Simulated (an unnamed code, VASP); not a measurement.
## K2Te in two plane-wave programs

Wanted: the spread between two codes on one cell, functional and k mesh. The structure shown is the end of the unnamed-code relaxation below.

Method: plane waves, with VASP 6.6.1 beside it; HSE06, in the unnamed code.

**1. Starting point**

Symmetry: Fm-3m, No. 225, cubic system. Conventional cell: a = 8.193 Å, b = 8.193 Å, c = 8.193 Å, α = 90.00°, β = 90.00°, γ = 90.00°. K has 4 Te at 3.55 Å nearest. Nearest to Te lie 8 K at 3.55 Å. Farther neighbours and most contacts between anions are not listed.

As a file:

```cif
data_structure
_symmetry_space_group_name_H-M 'Fm-3m'
_symmetry_Int_Tables_number 225
_cell_length_a 8.1931
_cell_length_b 8.1931
_cell_length_c 8.1931
_cell_angle_alpha 90.000
_cell_angle_beta 90.000
_cell_angle_gamma 90.000
_cell_volume 549.97
loop_
_atom_site_label
_atom_site_type_symbol
_atom_site_symmetry_multiplicity
_atom_site_Wyckoff_symbol
_atom_site_fract_x
_atom_site_fract_y
_atom_site_fract_z
_atom_site_occupancy
K1 K 8 c 0.25000 0.75000 0.75000 1
Te1 Te 4 a 0.00000 0.00000 0.00000 1
```

**2. The unnamed code: relaxation, HSE06**

The unnamed code runs on its default PAW (the set named soft_2) files.

This run makes the geometry at which the two programs are then compared.

File input.yaml:

```yaml
crystal:
  lattice:
    - [0.0, 4.076, 4.076]
    - [4.076, 0.0, 4.076]
    - [4.076, 4.076, 0.0]
  atoms:
    - { symbol: K, position: [0.25, 0.25, 0.25] }
    - { symbol: K, position: [0.75, 0.75, 0.75] }
    - { symbol: Te, position: [0.0, 0.0, 0.0] }
kpoints:
  mp_grid: { grid: [4, 4, 4] }
hamiltonian:
  xc: hse06
scf:
  occupations: { method: gaussian, width: 0.02 }
output:
  forces: true
  stress: true
  eigenvalues: true
relax:
  adjacent_minimum: "off"
  f_tol: 0.005
  max_steps: 15
  cell: { stress_tol: 0.03 }
```

The run is started by

```sh
$ dft run input.yaml --threads 4 --pin off --max-ram 8192MiB --backend cpu --events-out ev --progress --plain --runs-dir out
```

Numbers of over 12 decimals in the logs are rounded to 6 here.

Log:

```text
Engine: dft, aarch64-unknown-linux-gnu
Pseudopotentials: kind: paw
Pseudopotential: K, paw, valence charge 9, recommended cutoff 420 eV (normal), K.paw
Pseudopotential: Te, paw, valence charge 16, recommended cutoff 420 eV (normal), Te.paw
Functional definition: HSE06
  parameter a = 0.25
  parameter omega = 0.11/bohr
  exchange = pbe_x - a*pbe_x_sr(omega) + a*exact_x_sr(omega)
  correlation = pbe_c
Crystal: 3 atoms, lattice volume = 135.436 Å³
Basis set: ecut = 420 eV, 2685 PW (Γ), exchange–correlation on 80×80×80 points (8 copies of the dense FFT grid, shifted against one another)
Bands: 21, of which v1, the nominal top of the filled ones, is band 17 counted from 1 (16 counted from 0)
Symmetry: 48 space group operations
Space group: Fm-3m (ITA 225), of the structure as read, at distance tolerance 5.1e-5 Å
k-points: 8 of 64
Non-local potential: K, projectors of the file, l = 0: 3, l = 1: 2, l = 2: 2
Non-local potential: Te, projectors of the file, l = 0: 2, l = 1: 2, l = 2: 2, l = 3: 2
PAW form: soft (Blöchl's): semilocal exchange-correlation on the pseudo side does not see the compensation charge
PAW frozen core: K, regenerated for the run's functional, and the local potential with it (the file was generated under x = pbe(κ = 0.804, μ = 0.219515), c = pbe(β = 0.066725))
PAW frozen core: Te, regenerated for the run's functional, and the local potential with it (the file was generated under x = pbe(κ = 0.804, μ = 0.219515), c = pbe(β = 0.066725))
PAW one-centre angular grid: K, 110 points (default); XC on 64 Gauss nodes
PAW one-centre angular grid: Te, 590 points (default); XC on 64 Gauss nodes
Initial density: superposition of atomic densities (neutral atoms: chi_scale 0, normalization atom), corrected by the library's trained network
Initial wavefunctions: pseudopotential atomic-orbital guess
Functional: x = pbe(κ = 0.804, μ = 0.219515), c = pbe(β = 0.066725), warm-up for x = pbe(κ = 0.804, μ = 0.219515) + 0.25 (exact − pbe) at short range (hse, ω = 0.207870 Å⁻¹), c = pbe(β = 0.066725); HSE06 as pw.x's `hse` composes it (authors' and Libxc's form: `xc: wpbeh`)
SCF iter   1: F=—  HF=-10058.628514 eV  |F-HF|=—  |Δ(HF+E_count)|=         —  Δρ=3.32e-4  dr2=1.57e-4  ethr=1.77e-3  ⟨swp⟩=4.0  Hψ=1202  notcnv=0
preconditioner: auto → none  [insulator: Δε(μ)=2.230 eV  Ē_g=13.493 eV  σ=0.020 eV  W_gap=1.00  n_scr=14 (ndim 8)  ℏωp=14.3 eV  f_vac=0.194  D(μ)=0.00/eV (n_scr^D=0)]
SCF iter   2: F=-10058.629380 eV  HF=-10058.629175 eV  |F-HF|=2.05e-4  |Δ(HF+E_count)|=   6.60e-4  Δρ=1.47e-4  dr2=3.80e-5  ethr=4.62e-7  ⟨swp⟩=6.0  Hψ=652  notcnv=0  defer=2
SCF 1 stopped early in 2 iterations: F = -10058.629380 eV  dr2 = 3.80e-5
  greatest PAW one-centre occupation: 0.997 electrons in one spin orbital (limit 2), on the Te atom at site 2 (counted from 0), in its partial waves of l = 2
Initial density: handed on by an earlier stage of this run
Initial wavefunctions: those handed on with the density
Functional: x = pbe(κ = 0.804, μ = 0.219515) + 0.25 (exact − pbe) at short range (hse, ω = 0.207870 Å⁻¹), c = pbe(β = 0.066725); HSE06 as pw.x's `hse` composes it (authors' and Libxc's form: `xc: wpbeh`)
Exchange kernel: α = 0.2500, screened, ω = 0.2079 Å⁻¹, Wigner–Seitz truncation, v(0) = 1046.4072 eV·Å³, q-mesh 4×4×4, nearest image of the exchange supercell L = 23.06 Å, pair-density grid 24×24×24, without the augmentation charges, whose exchange is taken in its separable form by FFT convolution over the k-point mesh (sized by the pseudopotential files, 32×32×32 at the most), smooth part of the exact exchange by density-matrix convolution
Frozen-core exchange: fock
SCF iter   1: F=—  HF=-10065.075845 eV  |F-HF|=—  |Δ(HF+E_count)|=         —  Δρ=2.04e-3  dr2=6.94e-3  ethr=1.12e-6  ⟨swp⟩=10.0  Hψ=864  notcnv=0
preconditioner: auto → none  [insulator: Δε(μ)=2.981 eV  Ē_g=15.112 eV  σ=0.020 eV  W_gap=1.00  n_scr=14 (ndim 8)  ℏωp=14.3 eV  f_vac=0.193  D(μ)=0.00/eV (n_scr^D=0)]
SCF iter   2: F=—  HF=-10065.073987 eV  |F-HF|=—  |Δ(HF+E_count)|=   1.86e-3  Δρ=9.26e-4  dr2=8.59e-4  ethr=1.12e-6  ⟨swp⟩=5.0  Hψ=562  notcnv=0
SCF iter   3: F=—  HF=-10065.077475 eV  |F-HF|=—  |Δ(HF+E_count)|=   3.49e-3  Δρ=5.68e-4  dr2=3.05e-4  ethr=1.12e-6  ⟨swp⟩=4.8  Hψ=544  notcnv=0
SCF iter   4: F=—  HF=-10065.077439 eV  |F-HF|=—  |Δ(HF+E_count)|=   3.61e-5  Δρ=1.93e-4  dr2=4.05e-5  ethr=8.72e-7  ⟨swp⟩=2.5  Hψ=313  notcnv=0
iter 5 solved again at ethr=9.52e-10 eV; its pass at ethr=9.34e-8 eV (dr2=3.24e-7 eV) is discarded
SCF iter   5: F=—  HF=-10065.077439 eV  |F-HF|=—  |Δ(HF+E_count)|=   4.92e-7  Δρ=1.55e-5  dr2=5.57e-6  ethr=9.52e-10  ⟨swp⟩=4.1  Hψ=711  notcnv=0
SCF iter   6: F=-10065.077495 eV  HF=-10065.077499 eV  |F-HF|=3.62e-6  |Δ(HF+E_count)|=   5.93e-5  Δρ=2.91e-5  dr2=3.79e-6  ethr=9.52e-10  ⟨swp⟩=5.5  Hψ=561  notcnv=0
[...]
Frozen-core exchange: fock
SCF iter   1: F=—  HF=-10065.078896 eV  |F-HF|=—  |Δ(HF+E_count)|=         —  Δρ=1.36e-6  dr2=2.75e-9  ethr=2.20e-9  ⟨swp⟩=7.4  Hψ=476  notcnv=0
preconditioner: auto → none  [insulator: Δε(μ)=2.925 eV  Ē_g=15.107 eV  σ=0.020 eV  W_gap=1.00  n_scr=14 (ndim 8)  ℏωp=14.2 eV  f_vac=0.201  D(μ)=0.00/eV (n_scr^D=0)]
[...]
SCF 10 converged in 4 iterations: F = -10065.078896 eV  dr2 = 1.86e-12
[...]
Frozen-core exchange: fock
[...]
preconditioner: auto → none  [insulator: Δε(μ)=3.319 eV  Ē_g=15.527 eV  σ=0.020 eV  W_gap=1.00  n_scr=14 (ndim 8)  ℏωp=14.2 eV  f_vac=0.201  D(μ)=0.00/eV (n_scr^D=0)]
[...]
SCF iter   3: F=—  HF=-10065.078965 eV  |F-HF|=—  |Δ(HF+E_count)|=   1.94e-4  Δρ=2.56e-5  dr2=3.30e-8  ethr=4.82e-10  ⟨swp⟩=3.9  Hψ=373  notcnv=0
iter 4 solved again at ethr=4.38e-12 eV; its pass at ethr=9.66e-11 eV (dr2=1.49e-9 eV) is discarded
SCF iter   4: F=—  HF=-10065.079031 eV  |F-HF|=—  |Δ(HF+E_count)|=   6.65e-5  Δρ=3.67e-6  dr2=1.41e-9  ethr=4.38e-12  ⟨swp⟩=4.1  Hψ=913  notcnv=0  defer=30
SCF iter   5: F=—  HF=-10065.079033 eV  |F-HF|=—  |Δ(HF+E_count)|=   1.36e-6  Δρ=3.51e-7  dr2=9.69e-11  ethr=4.09e-12  ⟨swp⟩=5.2  Hψ=467  notcnv=0  defer=23
SCF iter   6: F=—  HF=-10065.079033 eV  |F-HF|=—  |Δ(HF+E_count)|=   1.03e-8  Δρ=4.11e-8  dr2=8.33e-11  ethr=1.00e-12  ⟨swp⟩=3.9  Hψ=335  notcnv=0
SCF iter   7: F=—  HF=-10065.079033 eV  |F-HF|=—  |Δ(HF+E_count)|=   1.32e-9  Δρ=7.81e-8  dr2=1.42e-11  ethr=1.00e-12  ⟨swp⟩=6.2  Hψ=468  notcnv=0
SCF iter   8: F=-10065.079030 eV  HF=-10065.079033 eV  |F-HF|=3.00e-6  |Δ(HF+E_count)|=  4.00e-11  Δρ=2.18e-8  dr2=3.16e-12  ethr=1.00e-12  ⟨swp⟩=2.5  Hψ=308  notcnv=0
SCF 11 converged in 8 iterations: F = -10065.079030 eV  dr2 = 3.16e-12
hybrid outer 1: dexx = +6.918e-8 eV, tail = 3.00e-9 eV
Exchange kernel: α = 0.2500, screened, ω = 0.2079 Å⁻¹, Wigner–Seitz truncation, v(0) = 1046.4420 eV·Å³, q-mesh 4×4×4, nearest image of the exchange supercell L = 23.17 Å, pair-density grid 24×24×24, without the augmentation charges, whose exchange is taken in its separable form by FFT convolution over the k-point mesh (sized by the pseudopotential files, 32×32×32 at the most), smooth part of the exact exchange by density-matrix convolution
Frozen-core exchange: fock
SCF iter   1: F=—  HF=-10065.079030 eV  |F-HF|=—  |Δ(HF+E_count)|=         —  Δρ=4.00e-7  dr2=1.44e-10  ethr=4.41e-11  ⟨swp⟩=18.4  Hψ=845  notcnv=4
preconditioner: auto → none  [insulator: Δε(μ)=2.925 eV  Ē_g=15.107 eV  σ=0.020 eV  W_gap=1.00  n_scr=14 (ndim 8)  ℏωp=14.2 eV  f_vac=0.203  D(μ)=0.00/eV (n_scr^D=0)]
SCF iter   2: F=—  HF=-10065.079030 eV  |F-HF|=—  |Δ(HF+E_count)|=  1.02e-10  Δρ=1.80e-7  dr2=2.14e-11  ethr=1.00e-12  ⟨swp⟩=3.0  Hψ=325  notcnv=0
SCF iter   3: F=-10065.079030 eV  HF=-10065.079030 eV  |F-HF|=1.09e-10  |Δ(HF+E_count)|=  7.95e-10  Δρ=5.35e-8  dr2=1.79e-12  ethr=1.00e-12  ⟨swp⟩=3.9  Hψ=344  notcnv=0
SCF 12 converged in 3 iterations: F = -10065.079030 eV  dr2 = 1.79e-12
  Residual-converged pass: ⟨swp⟩=4.2  Hψ=533  notcnv=0  max |occ|·‖R‖ = 9.8e-9 eV (tolerance 1.0e-8 eV)  dr2=1.82e-12  dr2_onsite=9.93e-14  max |Δocc| = 0.0e0
hybrid outer 2: dexx = +1.241e-10 eV, tail = 3.61e-11 eV, Δε = 3.83e-5 eV (about 4.12e-7 eV left of the loop's levels)
relax step   4: F+E_penalty+E_count = -10065.07902965 eV  Δ(F+E_penalty+E_count) = -1.335e-4 eV  max|allowed force component| = 4.260e-17 eV/Å  Δτ_max = 0.0000 Å  P = +0.003 GPa  Ω = 137.492 Å³  stress off target by 3.08e-3 GPa  SCF on the basis re-selected at this cell (its energy is not comparable with the rows above)  (11 SCF iters)
basis re-selected at this cell: Δ(F+E_penalty+E_count) = -1.335e-4 eV, ΔP = +0.000 GPa vs the last step (what re-selecting the basis moved, of the pressure what is left beyond the Pulay correction that the steps carried, after the strain that the cell walked since its last selection, with what the two solves' SCF thresholds leave and, on support functions, any second-order correction that the steps lacked; it is no m [...]
hybrid SCF converged: 2 outer / 11 inner (+0 warm-up), last move |dexx| = 1.24e-10 eV, tail = 3.61e-11 eV
Stability not checked: this state was not tested for a lower state beside it, because the functional holds exact exchange (a hybrid, or Hartree-Fock), whose exchange loop this test does not read (fock_operator; see scf.lower_state_search)
Free energy (F): -10065.079030 eV
Frozen-core exchange: fock
Harris-Foulkes:  -10065.079030 eV  (|F-HF|=1.09e-10)
Internal energy: -10065.079030 eV  (E = F + TS)
E sigma→0 (E₀):  -10065.079030 eV
Fermi energy:    3.408558 eV
--- Per-component energies (eV) ---
  E_band       = -615.409455
  E_kinetic    = 688.977964
  E_local      = -3110.378734  (includes V_loc(G=0)·N_el)
  E_nonlocal   = -285.702063
  E_hartree    = 1516.192437
  E_xc         = -316.518720
  E_vxc        = -345.764968  (∫ρ·V_xc dr)
  E_exx        = -93.198652  (= α·E_x^exact, valence–valence)
  E_paw        = -6218.795516  (= ΣΔE_a)
  E_vpaw       = -408.529021  (= ΣTr[D̂ρ^β])
  E_aug_tail   = -0.000188  (compensation charges beyond the density's cutoff)
  E_ewald      = -2245.192592
  E_core_change = -0.462964  (= ΣΔE_core)
  E_smearing   = -0.000000  (= −TS)
  E_closure    = 0.000000  (closes the sum)
  Σ components = -10065.079030   (vs F -10065.079030, Δ=-1.82e-12)
--- Forces (eV/Å), atoms counted from 1 ---
  atom   1  K      0.00000000     0.00000000     0.00000000
  atom   2  K     -0.00000000    -0.00000000    -0.00000000
  atom   3  Te    -0.00000000    -0.00000000    -0.00000000
  max |Σ_I F_I| component: 1.85e-17 eV/Å
--- Stress (GPa, compression-positive) ---
        0.003083      -0.000000      -0.000000
        0.000000       0.003083       0.000000
       -0.000000      -0.000000       0.003083
  P = ⅓ Tr σ = 0.0031 GPa (0.031 kbar)
--- Band table (eV; the first three rows and the last of 8) ---
  k-point 0: bands = [... 13 lower, -7.3453, 1.9021, 1.9021, 1.9021, 4.8708, 7.9214, 7.9214, 9.3151]
  k-point 1: bands = [... 13 lower, -7.2729, 1.4808, 1.9245, 1.9245, 5.8573, 7.8410, 7.8410, 8.4767]
  k-point 2: bands = [... 13 lower, -7.2012, 1.2012, 1.9460, 1.9460, 6.7354, 7.4043, 7.8186, 7.8186]
  k-point 7: bands = [... 13 lower, -7.1579, 1.4987, 1.4987, 1.8810, 6.1505, 7.9216, 7.9216, 8.4152]
--- Relaxed structure (3 steps of the walk, 3 accepted, 1 SCFs on fresh bases) ---
  F+E_penalty+E_count = -10065.07902965 eV   max|allowed force component| = 4.260e-17 eV/Å   (the final SCF, on the basis selected at the relaxed cell)
  cell:  # Å, volume = 137.4924 Å³
    - [0, 4.096531, 4.096531]
    - [4.096531, 0, 4.096531]
    - [4.096531, 4.096531, 0]
  atoms:
    - { symbol: K, position: [0.250000, 0.250000, 0.250000] }
    - { symbol: K, position: [0.75, 0.75, 0.75] }
    - { symbol: Te, position: [0, 0, 0] }
```

Wall time 50 s (4 threads of Arm Neoverse V1, shared host); peak memory 1.6 GiB.

Reading the cycles: dr2 is the Hartree energy of the density residual (eV), the measure of convergence; HF is the Harris–Foulkes estimate of the energy, which meets the free energy F at convergence.

[end of part 1 of 2]

[Lines on the potential files, build, host, timing and source positions are cut from VASP's logs without a mark.]

[Logs are printed without paths, hosts, clocks, repeated set-up lines and the standing remarks that a program may print on its own settings, such as how far it seeks lower states.]

[Hosts, paths, dates, database ids (printed as entryN), source tags and the programs' standing remarks are cut or masked in the printed files.]

[VASP runs that did not converge can be left out without a line of their own.]
